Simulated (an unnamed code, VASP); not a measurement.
# Cu2As (P4/nmm) in two plane-wave programs

One calculation is typed for both programs; each brings its own data sets. How far apart do they land? The cell is taken from a series of runs on this material, whose earlier steps may have relaxed, scaled, displaced or heated it; both programs get it as it stands.

Program: the unnamed code. Level of theory: plane waves, with VASP 6.6.1 beside it; r2SCAN. Results are calculated unless marked as measured.

## 1. The structure

It takes space group P4/nmm (No. 129, tetragonal). The conventional cell has a = 3.774 Å, b = 3.774 Å, c = 5.879 Å, α = 90.00°, β = 90.00°, γ = 90.00°. Cu has 4 As at 2.53 Å and 8 Cu at 2.58 to 2.67 Å nearest. Cu has 5 As at 2.43 to 2.67 Å and 4 Cu at 2.58 Å nearest. Nearest to As lie 9 Cu at 2.43 to 2.67 Å. Farther neighbours are not listed.

## 2. The unnamed code: relaxation of cell and atoms, r2SCAN

The unnamed code runs on its PAW soft_1 files.

The relaxed volume is the usual yardstick between codes: in a stiff, nearly cubic crystal its relative difference is about their pressure difference at one cell divided by the bulk modulus.

File input.yaml:

```yaml
crystal:
  lattice:
    - [3.7735667, 0.0, 0.0]
    - [0.0, 3.7735667, 0.0]
    - [0.0, 0.0, 5.8793784]
  atoms:
    - { symbol: Cu, position: [0.5, 0.5, 0.0] }
    - { symbol: Cu, position: [0.0, 0.0, 0.0] }
    - { symbol: Cu, position: [0.5, 0.0, 0.29995633] }
    - { symbol: Cu, position: [0.0, 0.5, 0.70004367] }
    - { symbol: As, position: [0.5, 0.0, 0.71301044] }
    - { symbol: As, position: [0.0, 0.5, 0.28698956] }
basis:
  ecutwfc: 500
  xc_grid: 2
hamiltonian:
  xc: r2scan
  pseudopotentials: { kind: paw, paw: { folder: soft_1 } }
kpoints:
  mp_grid: { grid: [10, 10, 7] }
scf:
  occupations: { method: fermi_dirac, width: 0.05 }
  max_iter: 150
output:
  forces: true
  stress: true
relax:
  f_tol: 0.01
  max_steps: 60
  cell: {}
checkpoint:
  write: "../r2scan.run"
  compress: false
  write_wavefunctions: false
  write_every: 100000
```

Launch:

```bash
dft run input.yaml --threads 4 --pin off --max-ram 6594MiB --backend cpu --events-out ev --progress --plain --runs-dir out
```

Numbers of over 12 decimals in the logs are rounded to 6 here.

The program printed:

```text
Engine: dft, aarch64-unknown-linux-gnu
Pseudopotentials: kind: paw
Pseudopotential: Cu, paw, valence charge 19, recommended cutoff 500 eV (meta_gga), soft_1/Cu.paw
Pseudopotential: As, paw, valence charge 15, recommended cutoff 500 eV (meta_gga), soft_1/As.paw
Functional definition: r2SCAN
  parameter k0 = 0.174
  parameter k1 = 0.065
  parameter a1 = 4.9479
  exchange = r2scan_x(k0 = k0, k1 = k1, a1 = a1)
  correlation = r2scan_c
Crystal: 6 atoms, lattice volume = 83.721 Å³
Basis set: ecut = 500 eV, 2149 PW (Γ), exchange–correlation on 60×60×90 points (8 copies of the dense FFT grid, shifted against one another)
Bands: 64, of which v1, the nominal top of the filled ones, is band 53 counted from 1 (52 counted from 0)
Symmetry: 16 space group operations
Space group: P4/nmm (ITA 129), of the structure as read, at distance tolerance 4.4e-5 Å
k-points: 84 of 700
Non-local potential: Cu, projectors of the file, l = 0: 3, l = 1: 2, l = 2: 3, l = 3: 1
Non-local potential: As, projectors of the file, l = 0: 2, l = 1: 2, l = 2: 3, l = 3: 1
PAW form: soft (Blöchl's): semilocal exchange-correlation on the pseudo side does not see the compensation charge
PAW frozen core: Cu, regenerated for the run's functional (the file was generated under x = pbe(κ = 0.804, μ = 0.219515), c = pbe(β = 0.066725))
PAW frozen core: As, regenerated for the run's functional (the file was generated under x = pbe(κ = 0.804, μ = 0.219515), c = pbe(β = 0.066725))
PAW one-centre angular grid: Cu, 590 points (default); XC on 160 Gauss nodes
PAW one-centre angular grid: As, 590 points (default); XC on 160 Gauss nodes
Initial density: superposition of atomic densities (chi_scale 0.1, normalization cell, long waves kept (reshape's long-wave potential 0.04 eV rms))
Initial wavefunctions: pseudopotential atomic-orbital guess
Functional: x = r2scan, c = r2scan; τ floored in thin density (d = 2e-4 eV/Å³)
SCF iter   1: F=—  HF=-36254.846774 eV  |F-HF|=—  |Δ(HF+E_count)|=         —  Δρ=9.97e-2  dr2=5.60e0  dr2_τ=1.76e-2  ethr=3.10e-3  ⟨swp⟩=5.3  Hψ=17138  notcnv=0  defer=49
preconditioner: auto → Kerker (q_TF=auto, 2.838 Å⁻¹)  [metal: Δε(μ)=0.024 eV  Ē_g=9.583 eV  σ=0.050 eV  W_gap=0.12  n_scr=36 (ndim 8)  ℏωp=29.8 eV  f_vac=0.002  D(μ)=1.70/eV (n_scr^D=6)]
SCF iter   2: F=—  HF=-36254.450635 eV  |F-HF|=—  |Δ(HF+E_count)|=   3.96e-1  Δρ=3.56e-2  dr2=6.62e-1  dr2_τ=5.65e-2  ethr=3.10e-3  ⟨swp⟩=2.0  Hψ=10277  notcnv=0  defer=269
SCF iter   3: F=—  HF=-36254.227452 eV  |F-HF|=—  |Δ(HF+E_count)|=   2.23e-1  Δρ=3.46e-2  dr2=8.38e-1  dr2_τ=9.99e-3  ethr=6.24e-4  ⟨swp⟩=2.0  Hψ=11308  notcnv=0  defer=285
SCF iter   4: F=—  HF=-36254.122603 eV  |F-HF|=—  |Δ(HF+E_count)|=   1.05e-1  Δρ=1.05e-2  dr2=1.32e-1  dr2_τ=2.07e-3  ethr=6.24e-4  ⟨swp⟩=2.0  Hψ=7277  notcnv=0  defer=285
SCF iter   5: F=—  HF=-36254.159280 eV  |F-HF|=—  |Δ(HF+E_count)|=   3.67e-2  Δρ=1.48e-2  dr2=1.10e-1  dr2_τ=2.06e-3  ethr=1.25e-4  ⟨swp⟩=2.1  Hψ=8526  notcnv=0  defer=288
SCF iter   6: F=—  HF=-36254.130201 eV  |F-HF|=—  |Δ(HF+E_count)|=   2.91e-2  Δρ=3.54e-3  dr2=1.58e-2  dr2_τ=3.53e-4  ethr=1.03e-4  ⟨swp⟩=2.0  Hψ=7727  notcnv=0  defer=288
SCF iter   7: F=—  HF=-36254.137801 eV  |F-HF|=—  |Δ(HF+E_count)|=   7.60e-3  Δρ=1.21e-3  dr2=3.26e-3  dr2_τ=9.09e-6  ethr=1.49e-5  ⟨swp⟩=2.0  Hψ=7914  notcnv=0  defer=288
SCF iter   8: F=—  HF=-36254.137916 eV  |F-HF|=—  |Δ(HF+E_count)|=   1.16e-4  Δρ=8.20e-4  dr2=9.15e-4  dr2_τ=9.97e-6  ethr=3.08e-6  ⟨swp⟩=2.1  Hψ=6877  notcnv=0  defer=288
SCF iter   9: F=—  HF=-36254.137924 eV  |F-HF|=—  |Δ(HF+E_count)|=   7.77e-6  Δρ=2.87e-4  dr2=8.01e-5  dr2_τ=1.43e-6  ethr=8.64e-7  ⟨swp⟩=2.0  Hψ=8026  notcnv=0  defer=288
SCF iter  10: F=—  HF=-36254.137921 eV  |F-HF|=—  |Δ(HF+E_count)|=   2.95e-6  Δρ=8.59e-5  dr2=7.42e-6  dr2_τ=6.53e-8  ethr=7.55e-8  ⟨swp⟩=2.0  Hψ=8062  notcnv=0  defer=288
SCF iter  11: F=—  HF=-36254.137923 eV  |F-HF|=—  |Δ(HF+E_count)|=   1.66e-6  Δρ=3.78e-5  dr2=1.19e-6  dr2_τ=3.14e-8  ethr=7.00e-9  ⟨swp⟩=2.0  Hψ=8211  notcnv=0  defer=288
SCF iter  12: F=—  HF=-36254.137923 eV  |F-HF|=—  |Δ(HF+E_count)|=   2.60e-8  Δρ=1.99e-5  dr2=2.20e-7  dr2_τ=4.45e-8  ethr=1.12e-9  ⟨swp⟩=2.0  Hψ=9544  notcnv=0  defer=288
SCF iter  13: F=—  HF=-36254.137923 eV  |F-HF|=—  |Δ(HF+E_count)|=   4.22e-8  Δρ=1.15e-5  dr2=6.41e-8  dr2_τ=6.90e-10  ethr=9.43e-11  ⟨swp⟩=4.0  Hψ=18979  notcnv=0
SCF iter  14: F=—  HF=-36254.137923 eV  |F-HF|=—  |Δ(HF+E_count)|=   3.36e-8  Δρ=1.44e-5  dr2=1.11e-7  dr2_τ=4.85e-10  ethr=6.05e-11  ⟨swp⟩=4.0  Hψ=18257  notcnv=0
SCF iter  15: F=-36254.137923 eV  HF=-36254.137923 eV  |F-HF|=4.95e-10  |Δ(HF+E_count)|=   1.97e-8  Δρ=2.29e-6  dr2=2.42e-9  dr2_τ=5.44e-11  ethr=6.05e-11  ⟨swp⟩=3.0  Hψ=16937  notcnv=0
SCF 1 converged in 15 iterations: F = -36254.137923 eV  dr2 = 2.42e-9
  greatest PAW one-centre occupation: 1.002 electrons in one spin orbital (limit 2), on the Cu atom at site 3 (counted from 0), in its partial waves of l = 0
relax step   1: F+E_penalty+E_count = -36254.13792259 eV  Δ(F+E_penalty+E_count) = +0.000e0 eV  max|allowed force component| = 4.084e-2 eV/Å  Δτ_max = 0.0000 Å  P = +0.209 GPa  Ω = 83.721 Å³  (15 SCF iters, dr2 threshold 1.00e-7 eV, accepted)
[...]
relax step   2: F+E_penalty+E_count = -36254.13844590 eV  Δ(F+E_penalty+E_count) = -5.233e-4 eV  max|allowed force component| = 2.138e-2 eV/Å  Δτ_max = 0.0039 Å  P = +0.051 GPa  Ω = 83.864 Å³  energy of the carried Pulay correction = -6.068e-5 eV  (6 SCF iters, dr2 threshold 2.55e-7 eV, accepted)
[...]
relax step   3: F+E_penalty+E_count = -36254.13865687 eV  Δ(F+E_penalty+E_count) = -2.110e-4 eV  max|allowed force component| = 5.842e-3 eV/Å  Δτ_max = 0.0039 Å  P = +0.008 GPa  Ω = 83.928 Å³  energy of the carried Pulay correction = -8.777e-5 eV  (8 SCF iters, dr2 threshold 3.59e-8 eV, accepted)
[...]
relax step   4: F+E_penalty+E_count = -36254.13873999 eV  Δ(F+E_penalty+E_count) = -8.312e-5 eV  max|allowed force component| = 5.845e-3 eV/Å  Δτ_max = 0.0000 Å  P = +0.010 GPa  Ω = 83.928 Å³  stress off target by 1.18e-2 GPa  SCF on the basis re-selected at this cell (its energy is not comparable with the rows above)  (7 SCF iters)
basis re-selected at this cell: Δ(F+E_penalty+E_count) = -8.312e-5 eV, ΔP = +0.001 GPa vs the last step (what re-selecting the basis moved, of the pressure what is left beyond the Pulay correction that the steps carried, after the strain that the cell walked since its last selection, with what the two solves' SCF thresholds leave and, on support functions, any second-order correction that the steps lacked; it is no m [...]
SCF converged after 7 iterations
Free energy (F): -36254.138740 eV
Harris-Foulkes:  -36254.138740 eV  (|F-HF|=0.00e0)
Internal energy: -36254.125000 eV  (E = F + TS)
E sigma→0 (E₀):  -36254.131870 eV
Entropy (-TS):   -0.013740 eV (-2.290 meV/atom)
Fermi energy:    14.629435 eV
--- Per-component energies (eV) ---
  E_band       = -2081.533533
  E_kinetic    = 1234.505924
  E_local      = -23396.479719  (includes V_loc(G=0)·N_el)
  E_nonlocal   = 2820.568461
  E_hartree    = 10577.951557
  E_xc         = -381.897971
  E_vxc        = -520.378337  (∫ρ·V_xc dr)
  E_paw        = -11385.032621  (= ΣΔE_a)
  E_vpaw       = -3406.941564  (= ΣTr[D̂ρ^β])
  E_aug_tail   = 0.001661  (compensation charges beyond the density's cutoff)
  E_vtau       = 31.286743  (kinetic-family band-sum trace: ∫τ·v_τ [+ j·A + Jᵃ·Aᵃ] dr)
  E_ewald      = -15719.623075
  E_core_change = -4.119216  (= ΣΔE_core)
  E_smearing   = -0.013740  (= −TS)
  E_closure    = -0.000000  (closes the sum)
  Σ components = -36254.138740   (vs F -36254.138740, Δ=0.00e0)
--- Forces (eV/Å), atoms counted from 1 ---
  atom   1  Cu     0.00000000     0.00000000     0.00000000
  atom   2  Cu     0.00000000     0.00000000     0.00000000
  atom   3  Cu     0.00000000     0.00000000     0.00584482
  atom   4  Cu     0.00000000     0.00000000    -0.00584482
  atom   5  As     0.00000000     0.00000000    -0.00420016
  atom   6  As     0.00000000     0.00000000     0.00420016
  max |Σ_I F_I| component: 8.67e-19 eV/Å
--- Stress (GPa, compression-positive) ---
        0.011757       0.000000       0.000000
        0.000000       0.011757       0.000000
        0.000000       0.000000       0.005917
  P = ⅓ Tr σ = 0.0098 GPa (0.098 kbar)
--- Relaxed structure (3 steps of the walk, 3 accepted, 1 SCFs on fresh bases) ---
  F+E_penalty+E_count = -36254.13873999 eV   max|allowed force component| = 5.845e-3 eV/Å   (the final SCF, on the basis selected at the relaxed cell)
  cell:  # Å, volume = 83.9276 Å³
    - [3.781289, 0, 0.0]
    - [0, 3.781289, 0.0]
    - [0.0, 0.0, 5.869822]
  atoms:
    - { symbol: Cu, position: [0.5, 0.5, 0] }
    - { symbol: Cu, position: [0, 0, 0] }
    - { symbol: Cu, position: [0.5, 0, 0.300950] }
    - { symbol: Cu, position: [0, 0.5, 0.699050] }
    - { symbol: As, position: [0.5, 0, 0.714334] }
    - { symbol: As, position: [0, 0.5, 0.285666] }
```

Elapsed: 69 s, on 4 threads of Arm Neoverse V1, shared host; peak memory 0.78 GiB.

The column dr2 measures how far the density is from self-consistency, as an energy; F and HF (Harris–Foulkes) agree once it is small.

(Part 1 of 2 ends here.)

[Lines on the potential files, build, host, timing and source positions are cut from VASP's logs without a mark.]

[Logs are printed without paths, hosts, clocks, repeated set-up lines and the standing remarks that a program may print on its own settings, such as how far it seeks lower states.]

[Hosts, paths, dates, database ids (printed as entryN), source tags and the programs' standing remarks are cut or masked in the printed files.]

[VASP runs that did not converge can be left out without a line of their own.]
